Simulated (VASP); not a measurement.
Set up this calculation in VASP 6.6.1, as the native input.

```
Task                   : single point
Functional             : PBE
Potentials or basis    : VASP PAW PBE potentials, release 64 (Sn, Ag, Zn, S)
Cutoff                 : 500 eV
k mesh                 : 7 × 7 × 7
Occupations            : gaussian, width 0.02 eV
Spin                   : no spin polarisation
Further INCAR settings : ALGO = Fast; EDIFF = 1e-07
```

The structure of ZnAg2SnS4 lies in POSCAR:

```
ZnAg2SnS4
7.2499
   -0.384680202486      0.384680202486      0.839072538932
    0.384680202486     -0.384680202486      0.839072538932
    0.384680202486      0.384680202486     -0.839072538932
Sn Ag Zn S
1 2 1 4
Direct
    0.5000000000      0.5000000000      0.0000000000
    0.2500000000      0.7500000000      0.5000000000
    0.7500000000      0.2500000000      0.5000000000
    0.0000000000      0.0000000000      0.0000000000
    0.8710890000      0.8710890000      0.5105690000
    0.3605200000      0.3605200000      0.4894310000
    0.1289110000      0.6394800000      0.0000000000
    0.6394800000      0.1289110000      0.0000000000
```

The cell comes from a database or a generator and needn't be the stable form of this composition.

The input as run:

INCAR

```
PREC     = Accurate       # precision mode
ENCUT    = 500            # plane-wave cutoff, eV
EDIFF    = 1E-7           # SCF threshold, eV
ISMEAR   = 0              # smearing method
SIGMA    = 0.02           # smearing width, eV
LREAL    = False          # projectors in reciprocal space
LASPH    = True           # aspherical terms in the spheres
NELM     = 100            # most SCF steps
ALGO     = Fast           # electronic algorithm
ISIF     = 2              # what is computed and relaxed
LWAVE    = False          # write WAVECAR
LCHARG   = False          # write CHGCAR
GGA      = PE             # functional
```

KPOINTS

```
Automatic mesh
0
Gamma
  7 7 7
```

Potentials or basis: VASP PAW PBE potentials, release 64 (Sn, Ag, Zn, S).

The run is started by

```sh
$ cat potpaw_PBE.64/Sn/POTCAR potpaw_PBE.64/Ag/POTCAR potpaw_PBE.64/Zn/POTCAR potpaw_PBE.64/S/POTCAR > POTCAR
$ mpirun -np 1 vasp_std > vasp.out
```

It gave:

```json
{
  "Pressure": "-0.2 GPa",
  "Largest force": "0.023 eV/Å",
  "Band gap on the k mesh": "0.20 eV, direct"
}
```

Caveat: spin-orbit coupling is left out, which moves the levels of the heavy elements; an odd mesh through Γ misses points on the zone boundary, where band edges often lie.

Run time: 8.6 min on 1 thread of Intel(R) Xeon(R) Platinum 8488C (Sapphire Rapids), on a shared host, peak memory 0.58 GiB.
